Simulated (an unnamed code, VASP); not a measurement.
One calculation of TiRh, two programs

```
Ti Rh
1.0
     2.98800    0.00000    0.00000
     0.00000    2.98800    0.00000
     0.00000    0.00000    3.35000
Ti Rh
1 1
Direct
  0.50000 0.50000 0.50000
  0.00000 0.00000 0.00000
```

Alike in both runs: task single point; functional PBE; k mesh 6 × 6 × 6; occupations gaussian, width 0.1 eV; no spin polarisation.

```csv
,VASP,unnamed code
version,VASP 6.6.1,unnamed code
potentials or method,"VASP PAW PBE potentials, release 64 (Ti_sv, Rh_pv)","scalar-relativistic, plane waves, PAW"
plane-wave cutoff (eV),520,420
valence electrons in the cell,27,29
```

|  | VASP | unnamed code | unnamed code less VASP |
| --- | --- | --- | --- |
| gap on the k mesh at the Fermi level (eV) | none | none | - |
| pressure (GPa) | 0.6 | 0.7 | +0.06 |
| largest component of the traceless stress (GPa) | 0.27 | 0.24 | -0.027 |

A gap of «none» marks a metal or a gap that the smearing closes. The two sets of potentials don't hold the same shells in valence.

How long it took:

|  | VASP | unnamed code |
| --- | --- | --- |
| wall time | not given | 1.1 s |
| run on | 1 core | 1 thread |
| processor | Intel Xeon 6975P-C (Granite Rapids) | Arm Neoverse V2 |
| launch command | `mpirun -np 1 vasp_std > vasp.out` | `dft run input.yaml --threads 1 --pin off --max-ram 2560MiB --backend cpu --events-out ev --progress --plain --runs-dir out` |

Each run was timed once on a shared host, so it is rough. A time includes anything else that the run computed. The unnamed code was a development build. These times show the scale of the cost.
